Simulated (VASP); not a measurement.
# Rb (Fm-3m) in VASP: a series of runs, part 2 of 2

VASP 6.6.1.

## (3) Single point, PBEsol

INCAR reads:

```
  ALGO = Normal
  EDIFF = 1E-6
  ENCUT = 520
  GGA = PS
  ISIF = 2
  ISMEAR = 0
  LASPH = True
  LCHARG = False
  LREAL = False
  LWAVE = False
  NBANDS = 10
  NELM = 100
  PREC = Accurate
  SIGMA = 0.1
```

KPOINTS reads:

```
k-points
0
Gamma
  10 10 10
```

POSCAR reads:

```
Rb
1.0
    0.0000000000      3.5155635235      3.5155635235
    3.5155635235      0.0000000000      3.5155635235
    3.5155635235      3.5155635235      0.0000000000
Rb
1
Direct
    0.0000000000      0.0000000000      0.0000000000
```

Potentials or basis: VASP PAW PBE potentials, release 64 (Rb_sv).

Command:

```bash
cat potpaw_PBE.64/Rb_sv/POTCAR > POTCAR
mpirun -np 1 vasp_std > vasp.out
```

OUTCAR:

```text
EDIFF = 1E-6
   ENCUT = 520
   GGA = PS
   ISIF = 2
   ISMEAR = 0
   LASPH = True
   LREAL = False
   NELM = 100
   PREC = Accurate

 ion  position               nearest neighbor table
   1  0.000  0.000  0.000-

  LATTYP: Found a face centered cubic cell.
 ALAT       =     7.0311270470

  Lattice vectors:

 A1 = (   0.0000000000,   3.5155635235,   3.5155635235)
 A2 = (   3.5155635235,   0.0000000000,   3.5155635235)
 A3 = (   3.5155635235,   3.5155635235,   0.0000000000)

Analysis of symmetry for initial positions (statically):
=====================================================================
 Subroutine PRICEL returns:
 Original cell was already a primitive cell.

 Routine SETGRP: Setting up the symmetry group for a
 face centered cubic supercell.

 Subroutine GETGRP returns: Found 48 space group operations
 (whereof 48 operations were pure point group operations)
 out of a pool of 48 trial point group operations.

The static configuration has the point symmetry O_h .

Analysis of symmetry for dynamics (positions and initial velocities):
=====================================================================
 Subroutine PRICEL returns:
 Original cell was already a primitive cell.

 Routine SETGRP: Setting up the symmetry group for a
 face centered cubic supercell.

 Subroutine GETGRP returns: Found 48 space group operations
 (whereof 48 operations were pure point group operations)
 out of a pool of 48 trial point group operations.

The dynamic configuration has the point symmetry O_h .

 Subroutine INISYM returns: Found 48 space group operations
 (whereof 48 operations are pure point group operations),
 and found     1 'primitive' translations

----------------------------------------------------------------------------------------

                                     Primitive cell

  volume of cell :      86.8990

[... 105 lines left out ...]
     AMIX     =   0.40;   BMIX     =  1.00
     AMIX_MAG =   1.60;   BMIX_MAG =  1.00
  volume/ion in A,a.u.               =      86.90       586.42
  Fermi-wavevector in a.u.,A,eV,Ry     =   0.768807  1.452835  8.041919  0.591064
  Thomas-Fermi vector in A             =   1.869660
   LORBIT       =      0    0 simple, 1 ext, 2 COOP (PROOUT), +10 PAW based schemes
   GGA     = PS    functional components
   LHFCALC =     F    Hartree Fock is set to
   AEXX    =    0.0000 exact exchange contribution
   IVDW    =     0    specifies the selected vdW correction
   LEPSILON=     F    determine dielectric tensor
   LRPA    =     F    only Hartree local field effects (RPA)
 non-spin polarized calculation
 Gauss-broadening in eV      SIGMA  =   0.10
  energy-cutoff  :      520.00
  volume of cell :       86.90
 maximum number of plane-waves:      2362
 NGX is ok and might be reduce to    40
   NGX = 19   NGY = 19   NGZ = 19

 number of electron       9.0000000 magnetization

 Free energy of the ion-electron system (eV)
  ---------------------------------------------------
  ext. energy  EPLUGINS =         0.00000000
  ---------------------------------------------------
  free energy    TOTEN  =        -1.02726644 eV

  energy without entropy =       -1.02223596  energy(sigma->0) =       -1.02475120

 E-fermi :   0.0165     XC(G=0):  -5.6365

 val. band max:        0.0121205404   @ k =   0.5000   0.3000   0.1000
 cond. band min:       0.1078176676   @ k =   0.4000   0.4000   0.0000
 fundamental gap:      0.0956971272
 Fermi energy:         0.0165331288

 k-point     1 :       0.0000    0.0000    0.0000
  band No.  band energies     occupation
      1     -28.7785      2.00000
      2     -12.8218      2.00000
      3     -12.8218      2.00000
      4     -12.8218      2.00000
      5      -1.9900      2.00000
      6       3.6847      0.00000
      7       3.6847      0.00000
      8       3.6847      0.00000
      9       5.0741      0.00000
     10       5.0741      0.00000
[... 287 lines left out ...]
 k-point    24 :       0.4000    0.3000    0.0000
  band No.  band energies     occupation
      1     -28.7734      2.00000
      2     -12.9071      2.00000
      3     -12.8565      2.00000
      4     -12.8530      2.00000
      5      -0.2361      1.99965
      6       2.0188      0.00000
      7       2.3340      0.00000
      8       4.1831      0.00000
      9       4.2786      0.00000
     10       5.9211      0.00000

 [... further k-points ...]
[... 5 lines left out ...]
  --------------------------------------------------------------------------------------
  -------------------------------------------------------------------------------------
  Total       -0.0023558     -0.0023558     -0.0023558      0.0000000      0.0000000      0.0000000
  in kB       -0.0434336     -0.0434336     -0.0434336      0.0000000      0.0000000      0.0000000
  external PRESSURE =      -0.0434336 kB  Pullay stress =       0.0000000 kB

 VOLUME and BASIS-vectors are now :
 -----------------------------------------------------------------------------
  energy-cutoff  :      520.00
  volume of cell :       86.90
      direct lattice vectors                 reciprocal lattice vectors
     0.000000000  3.515563524  3.515563524    -0.142224709  0.142224709  0.142224709
     3.515563524  0.000000000  3.515563524     0.142224709 -0.142224709  0.142224709
     3.515563524  3.515563524  0.000000000     0.142224709  0.142224709 -0.142224709

 POSITION                                       TOTAL-FORCE (eV/Angst)
 -----------------------------------------------------------------------------------
      0.00000      0.00000      0.00000        -0.000000     -0.000000     -0.000000
 -----------------------------------------------------------------------------------
    total drift:                               -0.000000     -0.000000     -0.000000

  FREE ENERGIE OF THE ION-ELECTRON SYSTEM (eV)
  ---------------------------------------------------
  free  energy   TOTEN  =        -1.0272664408 eV

  energy  without entropy=       -1.0222359579  energy(sigma->0) =       -1.02475120
```

OSZICAR:

```text
N       E                     dE             d eps       ncg     rms          rms(c)
DAV:   1     0.424767735948E+02    0.42477E+02   -0.33909E+03   940   0.664E+02
DAV:   2     0.174600977061E+01   -0.40731E+02   -0.39848E+02  1038   0.123E+02
DAV:   3    -0.904403344356E+00   -0.26504E+01   -0.26385E+01  1262   0.326E+01
DAV:   4    -0.102580382631E+01   -0.12140E+00   -0.12118E+00  1358   0.573E+00
DAV:   5    -0.102762417122E+01   -0.18203E-02   -0.18203E-02  1228   0.641E-01    0.119E+00
DAV:   6    -0.102705001676E+01    0.57415E-03   -0.25091E-03  1338   0.276E-01    0.719E-01
DAV:   7    -0.102718911810E+01   -0.13910E-03   -0.36074E-03  1248   0.340E-01    0.567E-02
DAV:   8    -0.102725758500E+01   -0.68467E-04   -0.12494E-04  1132   0.917E-02    0.206E-02
DAV:   9    -0.102726681608E+01   -0.92311E-05   -0.15966E-05  1302   0.299E-02    0.598E-03
DAV:  10    -0.102726644078E+01    0.37530E-06   -0.41806E-06  1116   0.117E-02
   1 F= -.10272664E+01 E0= -.10247512E+01  d E =-.503048E-02
```

It took 27 s on 1 thread of Intel Xeon Platinum 8488C (Sapphire Rapids), shared host; peak memory 0.24 GiB.

What came out:

| Item | Value |
| --- | --- |
| Free energy | -1.0273 eV |
| Pressure | 0.0 GPa |

Caveat: the PAW data sets were made with another functional, which shifts forces and pressure a little.

## (4) Relaxation of cell and atoms, PBEsol

INCAR reads:

```
SYSTEM = Rb
PREC     = Accurate       ! precision mode
ENCUT    = 600            ! plane-wave cutoff, eV
EDIFF    = 1E-7           ! SCF threshold, eV
ISMEAR   = 0              ! smearing method
SIGMA    = 0.1            ! smearing width, eV
LREAL    = .FALSE.        ! projectors in reciprocal space
LASPH    = .TRUE.         ! aspherical terms in the spheres
NELM     = 60             ! most SCF steps
ALGO     = Normal         ! electronic algorithm
ISIF     = 3              ! what is computed and relaxed
LWAVE    = .FALSE.        ! write WAVECAR
LCHARG   = .FALSE.        ! write CHGCAR
GGA      = PS             ! functional
IBRION   = 2              ! ionic algorithm
NSW      = 100            ! ionic steps
EDIFFG   = -0.005         ! ionic threshold
```

KPOINTS reads:

```
Automatic mesh
0
G
  10 10 10
  0 0 0
```

POSCAR is that of step 3.

Command:

```bash
cat potpaw_PBE.64/Rb_sv/POTCAR > POTCAR
mpirun -np 1 vasp_std > vasp.out
```

Run time: 30 s. Hardware: 1 thread of Intel Xeon Platinum 8488C (Sapphire Rapids), shared host; peak memory 0.25 GiB.

Results (log left out):

```yaml
Free_energy: -1.0272 eV
Pressure_after_relaxing: 0.0 GPa
```

Final structure:
```
Rb
1.0
     0.00000    3.51556    3.51556
     3.51556    0.00000    3.51556
     3.51556    3.51556    0.00000
Rb
1
Direct
  0.00000 0.00000 0.00000
```

Levels at points of the mesh, in eV from the Fermi level:
| k point | band 3 | band 4 | band 5 | band 6 | band 7 | band 8 |
| --- | --- | --- | --- | --- | --- | --- |
| (0.00, 0.00, 0.00) | -12.84 | -12.84 | -2.01 | 3.67 | 3.67 | 3.67 |
| (0.50, 0.00, 0.00) | -12.85 | -12.85 | 0.15 | 0.72 | 3.45 | 3.45 |
| (0.50, 0.50, 0.00) | -12.88 | -12.88 | 0.64 | 1.49 | 1.84 | 4.66 |

Caveat: the relaxation stopped at its first step, so nothing moved; the PAW data sets were made with another functional, which shifts forces and pressure a little.

## (5) Relaxation of cell and atoms, PBEsol

This run uses another cell than the first one, of 96.45 Å³/atom, 1.110 times its volume.

INCAR reads:

```
PREC     = Accurate       # precision mode
ENCUT    = 600            # plane-wave cutoff, eV
EDIFF    = 1E-7           # SCF threshold, eV
ISMEAR   = 0              # smearing method
SIGMA    = 0.1            # smearing width, eV
LREAL    = F              # projectors in reciprocal space
LASPH    = T              # aspherical terms in the spheres
NELM     = 60             # most SCF steps
ALGO     = Fast           # electronic algorithm
ISIF     = 3              # what is computed and relaxed
LWAVE    = F              # write WAVECAR
LCHARG   = F              # write CHGCAR
GGA      = PS             # functional
IBRION   = 2              # ionic algorithm
NSW      = 100            # ionic steps
EDIFFG   = -0.005         # ionic threshold
```

KPOINTS reads:

```
Automatic mesh
0
Gamma
  10 10 10
```

POSCAR reads:

```
Rb
1.0
    0.0000000000      3.6398846700      3.6398846700
    3.6398846700      0.0000000000      3.6398846700
    3.6398846700      3.6398846700      0.0000000000
Rb
1
Direct
    0.0000000000      0.0000000000      0.0000000000
```

Potentials or basis: VASP PAW PBE potentials, release 64 (Rb_sv).

Command:

```bash
cat potpaw_PBE.64/Rb_sv/POTCAR > POTCAR
mpirun -np 1 vasp_std > vasp.out
```

OUTCAR:

```text
PREC = Accurate
   ENCUT = 600
   EDIFF = 1E-7
   ISMEAR = 0
   LREAL = F
   LASPH = T
   NELM = 60
   ISIF = 3
   GGA = PS
   IBRION = 2
   NSW = 100
   EDIFFG = -0.005

 ion  position               nearest neighbor table
   1  0.000  0.000  0.000-

  LATTYP: Found a face centered cubic cell.
 ALAT       =     7.2797693400

  Lattice vectors:

 A1 = (   0.0000000000,   3.6398846700,   3.6398846700)
 A2 = (   3.6398846700,   0.0000000000,   3.6398846700)
 A3 = (   3.6398846700,   3.6398846700,   0.0000000000)

Analysis of symmetry for initial positions (statically):
=====================================================================
 Subroutine PRICEL returns:
 Original cell was already a primitive cell.

 Routine SETGRP: Setting up the symmetry group for a
 face centered cubic supercell.

 Subroutine GETGRP returns: Found 48 space group operations
 (whereof 48 operations were pure point group operations)
 out of a pool of 48 trial point group operations.

The static configuration has the point symmetry O_h .

Analysis of symmetry for dynamics (positions and initial velocities):
=====================================================================
 Subroutine PRICEL returns:
 Original cell was already a primitive cell.

 Routine SETGRP: Setting up the symmetry group for a
 face centered cubic supercell.

 Subroutine GETGRP returns: Found 48 space group operations
 (whereof 48 operations were pure point group operations)
 out of a pool of 48 trial point group operations.

The dynamic configuration has the point symmetry O_h .

 Subroutine INISYM returns: Found 48 space group operations
 (whereof 48 operations are pure point group operations),
 and found     1 'primitive' translations

----------------------------------------------------------------------------------------

                                     Primitive cell

  volume of cell :      96.4479

[... 112 lines left out ...]
   LHFCALC =     F    Hartree Fock is set to
   AEXX    =    0.0000 exact exchange contribution
   IVDW    =     0    specifies the selected vdW correction
   LEPSILON=     F    determine dielectric tensor
   LRPA    =     F    only Hartree local field effects (RPA)
 conjugate gradient relaxation of ions
 non-spin polarized calculation
 RMM-DIIS sequential band-by-band and
 Gauss-broadening in eV      SIGMA  =   0.10
  energy-cutoff  :      600.00
  volume of cell :       96.45
 maximum number of plane-waves:      3250
 NGX is ok and might be reduce to    42
   NGX = 21   NGY = 21   NGZ = 21

--------------------------------------- Ionic step        1  -------------------------------------------

 number of electron       9.0000000 magnetization

 Free energy of the ion-electron system (eV)
  ---------------------------------------------------
  ext. energy  EPLUGINS =         0.00000000
  ---------------------------------------------------
  free energy    TOTEN  =        -1.01888044 eV

  energy without entropy =       -1.01379538  energy(sigma->0) =       -1.01633791

------------------------ aborting loop because EDIFF is reached ----------------------------------------

  FORCE on cell =-STRESS in cart. coord.  units (eV):
  Direction    XX          YY          ZZ          XY          YZ          ZX
  --------------------------------------------------------------------------------------
  -------------------------------------------------------------------------------------
  Total       -0.1517924     -0.1517924     -0.1517924      0.0000000      0.0000000      0.0000000
  in kB       -2.5215510     -2.5215510     -2.5215510      0.0000000      0.0000000      0.0000000
  external PRESSURE =      -2.5215510 kB  Pullay stress =       0.0000000 kB
[... 57 lines left out ...]
--------------------------------------- Ionic step        3  -------------------------------------------

 number of electron       9.0000000 magnetization

 E-fermi :  -0.0175     XC(G=0):  -5.5982

 val. band max:       -0.0224032954   @ k =   0.5000   0.3000   0.1000
 cond. band min:       0.0754101284   @ k =   0.4000   0.4000   0.0000
 fundamental gap:      0.0978134239
 Fermi energy:        -0.0174634679

 k-point     1 :       0.0000    0.0000    0.0000
  band No.  band energies     occupation
      1     -28.8200      2.00000
      2     -12.8650      2.00000
      3     -12.8650      2.00000
      4     -12.8650      2.00000
      5      -2.0034      2.00000
      6       3.6381      0.00000
      7       3.6381      0.00000
      8       3.6381      0.00000
[... 287 lines left out ...]
--------------------------------------- Ionic step        4  -------------------------------------------

 number of electron       9.0000000 magnetization

 Free energy of the ion-electron system (eV)
  ---------------------------------------------------
  ext. energy  EPLUGINS =         0.00000000
  ---------------------------------------------------
  free energy    TOTEN  =        -1.02732355 eV

  energy without entropy =       -1.02229368  energy(sigma->0) =       -1.02480862

 E-fermi :   0.0218     XC(G=0):  -5.6425

 val. band max:        0.0175130828   @ k =   0.5000   0.3000   0.1000
 cond. band min:       0.1128525346   @ k =   0.4000   0.4000   0.0000
 fundamental gap:      0.0953394518
 Fermi energy:         0.0218434441

 k-point     1 :       0.0000    0.0000    0.0000
  band No.  band energies     occupation
      1     -28.7713      2.00000
      2     -12.8144      2.00000
      3     -12.8144      2.00000
      4     -12.8144      2.00000
      5      -1.9879      2.00000
      6       3.6921      0.00000
      7       3.6921      0.00000
      8       3.6921      0.00000
[... 281 lines left out ...]
  FREE ENERGIE OF THE ION-ELECTRON SYSTEM (eV)
  ---------------------------------------------------
  free  energy   TOTEN  =        -1.0273235488 eV

  energy  without entropy=       -1.0222936830  energy(sigma->0) =       -1.02480862

 reached required accuracy - stopping structural energy minimisation
```

OSZICAR:

```text
N       E                     dE             d eps       ncg     rms          rms(c)
DAV:   1     0.507013643388E+02    0.50701E+02   -0.34970E+03   752   0.899E+02
DAV:   2     0.220408404471E+01   -0.48497E+02   -0.48055E+02   848   0.142E+02
DAV:   3    -0.927683233745E+00   -0.31318E+01   -0.31307E+01   920   0.427E+01
[... 60 lines left out ...]
RMM:  14    -0.102732441318E+01    0.32066E-06   -0.76850E-07   830   0.879E-03    0.204E-02
RMM:  15    -0.102732339688E+01    0.10163E-05   -0.43790E-06   924   0.201E-02    0.750E-03
RMM:  16    -0.102732341947E+01   -0.22589E-07   -0.12327E-06   799   0.984E-03    0.128E-03
RMM:  17    -0.102732351955E+01   -0.10009E-06   -0.15345E-07   548   0.341E-03    0.295E-04
RMM:  18    -0.102732354881E+01   -0.29260E-07   -0.55060E-08   484   0.156E-03
   4 F= -.10273235E+01 E0= -.10248086E+01  d E =-.844311E-02
```

CONTCAR:

```text
Rb
   1.00000000000000
     0.0000000000000000    3.5128032914043397    3.5128032914043397
     3.5128032914043397    0.0000000000000000    3.5128032914043397
     3.5128032914043397    3.5128032914043397    0.0000000000000000
  Rb
     1
Direct
     1.0000000000000000    0.0000000000000000    1.0000000000000000

  0.00000000E+00  0.00000000E+00  0.00000000E+00
```

Run time: 3.1 min. Hardware: 1 thread of Intel Xeon Platinum 8488C (Sapphire Rapids), shared host; peak memory 0.29 GiB.

What came out:

| Item | Value |
| --- | --- |
| Free energy | -1.0273 eV |
| Relaxed volume | 86.69 Å³/atom |
| Relaxed cell | a = 4.968 Å, b = 4.968 Å, c = 4.968 Å, α = 60.00°, β = 60.00°, γ = 60.00° |
| Space group after relaxing (to 0.05 Å) | Fm-3m (No. 225) |
| Energy gained by relaxing | 8.4 meV/atom |
| Ionic steps | 4 |
| Pressure after relaxing | 0.0 GPa |

The path:
```tsv
step	energy change (eV)	largest force (eV/Å)	pressure (GPa)	volume (Å³)
1	0.0000	0.0000	-0.25	96.45
2	-0.0031	0.0000	-0.22	94.34
3	-0.0082	0.0000	-0.05	88.22
4	-0.0084	0.0000	0.00	86.69
```

Final structure:
```xyz
1
Lattice="0.0000 3.5128 3.5128 3.5128 0.0000 3.5128 3.5128 3.5128 0.0000" Properties=species:S:1:pos:R:3 pbc="T T T"
Rb    3.5128    7.0256    3.5128
```

Caveat: the PAW data sets were made with another functional, which shifts forces and pressure a little.

## (6) Summary

| task | cell | cutoff (eV) | gap on the mesh (eV) | pressure (GPa) |
| --- | --- | --- | --- | --- |
| single point | a = 4.972 Å, angles 60.0°, 1 atom | 520 | none | 0.0 |
| relaxation of cell and atoms | relaxed from a = 4.972 Å, angles 60.0°, 1 atom | 600 | none | 0.0 |
| relaxation of cell and atoms | relaxed from a = 5.148 Å, angles 60.0°, 1 atom | 600 | none | 0.0 |

Alike in all rows: level PBEsol; potentials or basis VASP PAW PBE potentials, release 64 (Rb_sv); no spin polarisation; k mesh 10 × 10 × 10; smearing gaussian 0.1 eV.

Caveats: the PAW data sets were made with another functional, which shifts forces and pressure a little; the relaxation stopped at its first step, so nothing moved (some runs).

Absolute energies hang on the potentials; compare differences alone.
